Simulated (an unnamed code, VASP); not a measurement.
# MnO (Manganosite) in two plane-wave programs, part 2 of 2

Wanted: the spread between two codes on one cell, functional and k mesh. The two relaxations start from unlike cells of this crystal (the structure described is the unnamed code's start), so only their ends are compared.

VASP 6.6.1 and the unnamed code.

So far: The structure; the unnamed code: relaxation of cell and atoms, PBEsol.

### 3. VASP: relaxation of cell and atoms, PBEsol

Level of this step: PBEsol, spin-polarised from a ferromagnetic start; plane waves and PAW (Mn_pv, O) (VASP).

Its own start cell and the same functional, mesh and smearing now go to VASP, with its own data sets.

Lines of VASP's logs that name or quote its potential files are left out.

Contents of INCAR:

```
SYSTEM = MnO
PREC = Accurate
ENCUT = 600
EDIFF = 1E-07
NELM = 200
ISMEAR = -1
SIGMA = 0.05
LREAL = .FALSE.
ALGO = Normal
GGA = PS
NBANDS = 19
ISPIN = 2
MAGMOM = 3.76 0.2
LASPH = .TRUE.
LMAXMIX = 4
LORBIT = 11
LWAVE = .FALSE.
LCHARG = .FALSE.
ISIF = 3
IBRION = 2
NSW = 80
EDIFFG = -0.005
GGA_COMPAT = .FALSE.
NELMIN = 4
```

Contents of POSCAR:

```
MnO
1.0
    0.0000000000      2.1647407332      2.1647407332
    2.1647407332      0.0000000000      2.1647407332
    2.1647407332      2.1647407332      0.0000000000
Mn O
1 1
Direct
    0.0000000000      0.0000000000      0.0000000000
    0.5000000000      0.5000000000      0.5000000000
```

Contents of KPOINTS:

```
Automatic mesh
0
Gamma
10 10 10
0 0 0
```

PAW data sets: Mn_pv and O (PBE family, release 64).

Launch:

```console
$ mpirun -np 1 vasp_std
```

Numbers of over 12 decimals in the logs are rounded to 6 here.

Log:

```text
[banner, memory and clock lines left out]
running    1 mpi-ranks, on    1 nodes
 distrk:  each k-point on    1 cores,    1 groups
 distr:  one band on    1 cores,    1 groups

 POSCAR found type information on POSCAR MnO
 POSCAR found :  2 types and       2 ions
|                                                                             |
|               ----> ADVICE to this user running VASP <----                  |
|                                                                             |
|     You enforced a specific xc type in the INCAR file but a different       |
|     [... a line on the potential file left out ...]
|     I HOPE YOU KNOW WHAT YOU ARE DOING!                                     |
|                                                                             |

 LDA part: xc-table for (Slater+PW92), standard interpolation
 POSCAR, INCAR and KPOINTS ok, starting setup
 FFT: planning ... GRIDC
 FFT: planning ... GRID_SOFT
 FFT: planning ... GRID
 WAVECAR not read
 entering main loop
       N       E                     dE             d eps       ncg     rms          rms(c)
DAV:   1     0.172963729060E+03    0.17296E+03   -0.11315E+04  3596   0.133E+03
DAV:   2    -0.110198972637E+02   -0.18398E+03   -0.17187E+03  3685   0.357E+02
DAV:   3    -0.192868994188E+02   -0.82670E+01   -0.81610E+01  3913   0.811E+01
DAV:   4    -0.193499324658E+02   -0.63033E-01   -0.63013E-01  3968   0.719E+00
DAV:   5    -0.193504511410E+02   -0.51868E-03   -0.51867E-03  3943   0.663E-01    0.146E+01
DAV:   6    -0.175959344644E+02    0.17545E+01   -0.92809E+00  4761   0.374E+01    0.134E+01
DAV:   7    -0.172693291127E+02    0.32661E+00   -0.12070E+00  4104   0.173E+01    0.817E+00
DAV:   8    -0.172671578398E+02    0.21713E-02   -0.11317E-01  3893   0.254E+00    0.486E+00
DAV:   9    -0.172505900514E+02    0.16568E-01   -0.25042E-02  4107   0.189E+00    0.108E+00
DAV:  10    -0.172548301975E+02   -0.42401E-02   -0.50554E-03  3760   0.863E-01    0.209E-01
DAV:  11    -0.172547122141E+02    0.11798E-03   -0.87835E-04  3902   0.274E-01    0.105E-01
DAV:  12    -0.172547512534E+02   -0.39039E-04   -0.36659E-05  3954   0.708E-02    0.323E-02
DAV:  13    -0.172547512293E+02    0.24074E-07   -0.42080E-06  4009   0.178E-02    0.197E-02
DAV:  14    -0.172547532004E+02   -0.19711E-05   -0.39002E-06  3853   0.153E-02    0.607E-03
DAV:  15    -0.172547530628E+02    0.13764E-06   -0.34801E-07  3827   0.541E-03    0.142E-03
DAV:  16    -0.172547530437E+02    0.19057E-07   -0.52533E-08  1994   0.181E-03
   1 F= -.17254753E+02 E0= -.17249794E+02  d E =-.172548E+02  mag=     4.4551
 curvature:   0.00 expect dE= 0.000E+00 dE for cont linesearch  0.000E+00
 trial: gam= 0.00000 g(F)=  0.192E-59 g(S)=  0.147E-04 ort = 0.000E+00 (trialstep = 0.100E+01)
 search vector abs. value=  0.147E-04
 bond charge predicted
       N       E                     dE             d eps       ncg     rms          rms(c)
DAV:   1    -0.172550302419E+02   -0.27718E-03   -0.33810E-03  3890   0.801E-01    0.170E-01
DAV:   2    -0.172547596270E+02    0.27061E-03   -0.45199E-04  3830   0.309E-01    0.134E-01
DAV:   3    -0.172547639868E+02   -0.43598E-05   -0.47382E-05  3876   0.658E-02    0.444E-02
DAV:   4    -0.172547627715E+02    0.12153E-05   -0.20496E-06  3764   0.159E-02    0.211E-02
DAV:   5    -0.172547615896E+02    0.11819E-05   -0.14532E-06  3850   0.112E-02    0.102E-02
DAV:   6    -0.172547612866E+02    0.30295E-06   -0.25013E-07  3890   0.575E-03    0.284E-03
DAV:   7    -0.172547612927E+02   -0.61100E-08   -0.41171E-08  2089   0.254E-03
   2 F= -.17254761E+02 E0= -.17249790E+02  d E =-.824902E-05  mag=     4.4597
 trial-energy change:   -0.000008  1 .order   -0.000009   -0.000015   -0.000002
 step:   1.1902(harm=  1.1902)  dis= 0.00000  next Energy=   -17.254762 (dE=-0.877E-05)
 reached required accuracy - stopping structural energy minimisation
```

Parts of OUTCAR (step 3):

```text
ion  position               nearest neighbor table
   1  0.000  0.000  0.000-   2 2.16   2 2.16   2 2.16   2 2.16   2 2.16   2 2.16
   2  0.500  0.500  0.500-   1 2.16   1 2.16   1 2.16   1 2.16   1 2.16   1 2.16

  LATTYP: Found a face centered cubic cell.
 ALAT       =     4.3294814664

 Subroutine GETGRP returns: Found 48 space group operations
 (whereof 48 operations were pure point group operations)

The static configuration has the point symmetry O_h .

 Found     47 irreducible k-points:

   k-points           NKPTS =     47   k-points in BZ     NKDIM =     47   number of bands    NBANDS=     19

   dimension x,y,z NGX =    24 NGY =   24 NGZ =   24
   dimension x,y,z NGXF=    48 NGYF=   48 NGZF=   48

   ENCUT  =  600.0 eV  44.10 Ry    6.64 a.u.   6.11  6.11  6.11*2*pi/ulx,y,z

   NELECT =      19.0000    total number of electrons

 k-points in reciprocal lattice and weights: Automatic mesh
   0.00000000  0.00000000  0.00000000       0.001
   0.10000000  0.00000000  0.00000000       0.008
   0.20000000  0.00000000  0.00000000       0.008
   0.30000000  0.00000000  0.00000000       0.008
   0.40000000  0.00000000  0.00000000       0.008
   0.50000000  0.00000000  0.00000000       0.004
   0.10000000  0.10000000  0.00000000       0.006
   0.20000000  0.10000000  0.00000000       0.024
   0.30000000  0.10000000  0.00000000       0.024
[...]
-0.30000000  0.40000000  0.20000000       0.024
  -0.30000000  0.50000000  0.20000000       0.012

 average (electrostatic) potential at core
       1 -66.2251       2 -68.4153

 E-fermi :   8.4403

 spin component 1
 k-point     1 :       0.0000    0.0000    0.0000
  band No.  band energies     occupation
    ...
      9       5.1161      1.00000
     10       5.1161      1.00000
     11       5.6999      1.00000
     12       5.6999      1.00000
     13       8.1742      0.99514
     14      22.4331      0.00000
     15      25.2626      0.00000
     16      25.2626      0.00000
     17      25.2626      0.00000
     18      29.4720      0.00000
    ...

 k-point     2 :       0.1000    0.0000    0.0000
  band No.  band energies     occupation
    ...
      8       5.2457      1.00000
      9       5.2457      1.00000
     10       5.3756      1.00000
     11       6.2467      1.00000
     12       6.2467      1.00000
     13       8.8518      0.00027
     14      21.4657      0.00000
     15      24.9459      0.00000
     16      24.9459      0.00000
     17      25.5044      0.00000
    ...

 k-point     3 :       0.2000    0.0000    0.0000
  band No.  band energies     occupation
    ...
      8       5.4954      1.00000
      9       5.4954      1.00000
     10       5.6754      1.00000
     11       7.1755      1.00000
     12       7.1755      1.00000
     13      10.1737      0.00000
     14      19.5787      0.00000
     15      23.7577      0.00000
     16      23.7577      0.00000
     17      26.0426      0.00000
    ...

 k-point     4 :       0.3000    0.0000    0.0000
  band No.  band energies     occupation
    ...
      8       5.8064      1.00000
      9       5.8064      1.00000
     10       6.0446      1.00000
     11       8.0268      0.99974
     12       8.0268      0.99974
     13      11.3397      0.00000
     14      17.8715      0.00000
     15      22.2404      0.00000
     16      22.2404      0.00000
     17      26.7073      0.00000
    ...

 k-point     5 :       0.4000    0.0000    0.0000
  band No.  band energies     occupation
    ...
      6       1.8592      1.00000
      7       1.8592      1.00000
      8       6.0704      1.00000
      9       6.0704      1.00000
     10       6.4374      1.00000
     11       8.6274      0.02318
     12       8.6274      0.02318
     13      11.8778      0.00000
     14      16.9424      0.00000
     15      21.1009      0.00000
    ...

 k-point     6 :       0.5000    0.0000    0.0000
  band No.  band energies     occupation
    ...
      6       1.7205      1.00000
      7       1.7205      1.00000
      8       6.1746      1.00000
      9       6.1746      1.00000
     10       6.6248      1.00000
     11       8.8471      0.00029
     12       8.8471      0.00029
     13      11.9274      0.00000
     14      16.7406      0.00000
     15      20.6813      0.00000
    ...

  Total        0.0022802      0.0022802      0.0022802      0.0000000      0.0000000      0.0000000
  in kB        0.1798847      0.1798847      0.1798847      0.0000000      0.0000000      0.0000000
  external PRESSURE =       0.1798847 kB  Pullay stress =       0.0000000 kB

  energy-cutoff  :      600.00
  volume of cell :       20.31
      direct lattice vectors                 reciprocal lattice vectors
    -0.000000000  2.165485864  2.165485864    -0.230895065  0.230895065  0.230895065
     2.165485864  0.000000000  2.165485864     0.230895065 -0.230895065  0.230895065
     2.165485864  2.165485864 -0.000000000     0.230895065  0.230895065 -0.230895065

 POSITION                                       TOTAL-FORCE (eV/Angst)
 -----------------------------------------------------------------------------------
      4.33097      2.16549      2.16549        -0.000000      0.000000     -0.000000
      2.16549      2.16549      2.16549         0.000000     -0.000000      0.000000
 -----------------------------------------------------------------------------------
    total drift:                                0.000000     -0.000000      0.000000

  FREE ENERGIE OF THE ION-ELECTRON SYSTEM (eV)
  ---------------------------------------------------
  free  energy   TOTEN  =       -17.2547612927 eV

  energy  without entropy=      -17.2448193631  energy(sigma->0) =      -17.24979033

 reached required accuracy - stopping structural energy minimisation

 total charge
# of ion       s       p       d       tot
------------------------------------------
    1        0.219   6.206   5.027  11.452
    2        1.554   3.418   0.000   4.972
--------------------------------------------------
tot          1.773   9.624   5.027  16.424

 magnetization (x)
# of ion       s       p       d       tot
------------------------------------------
    1        0.032   0.026   4.027   4.084
    2        0.031   0.142   0.000   0.174
--------------------------------------------------
tot          0.063   0.168   4.027   4.258

[... 6 further parts left out ...]
```

CONTCAR:

```
MnO
   1.00000000000000
    -0.0000000000000000    2.1654858643127408    2.1654858643127408
     2.1654858643127408    0.0000000000000000    2.1654858643127408
     2.1654858643127408    2.1654858643127408   -0.0000000000000000
  Mn              O
     1     1
Direct
     0.0000000000000000    1.0000000000000000    1.0000000000000000
     0.5000000000000000    0.5000000000000000    0.5000000000000000
```

The cell holds one magnetic atom, so no antiferromagnetic order fits into it. Oxides and halides of Mn are often magnetic insulators, and a metal at this level, without U or exact exchange, may be an artefact. The run keeps the 48 symmetry operations of its start, so it cannot find a distortion of lower symmetry.

### 4. Differences

Known differences besides the potentials themselves: VASP starts from the moments at which the unnamed code ended; the data sets hold 21 valence electrons in the unnamed code (on its default PAW (the set named soft_2) files) and 19 in VASP; the cutoff is 420 eV in the unnamed code and 600 eV in VASP; the unnamed code makes its cores anew for this functional, VASP keeps those of its PBE data sets; the unnamed code adds a Pulay correction to the stress that steers its cell, VASP none; site moments are counted in spheres of each program's own size. Total energies have different zeros and are not compared.

Compared:

```
                                         quantity  unnamed  VASP  difference
                                      volume (Å³)   20.25  20.31     -0.30 %
edge a after relaxation, in the typed setting (Å)   3.059  3.062     -0.10 %
                                total moment (μB)    4.45   4.46       -0.01
                               moment on Mn1 (μB)    3.76   4.08       -0.32
                                moment on O2 (μB)    0.20   0.17       +0.03
```

### 5. Results

| Property | Result |
| --- | --- |
| difference in volume (relaxation of cell and atoms, PBEsol) | -0.30 % |

In words: The difference in volume is -0.30 % (relaxation of cell and atoms, PBEsol), within the 1.2 % picked in this series as the mark of a large difference, as far as the stopping tolerances let one tell. The data sets hold unlike numbers of valence electrons (21 in the unnamed code and 19 in VASP), so part of the differences may come from the potentials. Such differences can come from data sets, numerical settings and the points named under the comparisons, not from the functional's error against experiment.

[Lines on the potential files, build, host, timing and source positions are cut from VASP's logs without a mark.]

[Logs are printed without paths, hosts, clocks, repeated set-up lines and the standing remarks that a program may print on its own settings, such as how far it seeks lower states.]

[Hosts, paths, dates, database ids (printed as entryN), source tags and the programs' standing remarks are cut or masked in the printed files.]

[VASP runs that did not converge can be left out without a line of their own.]
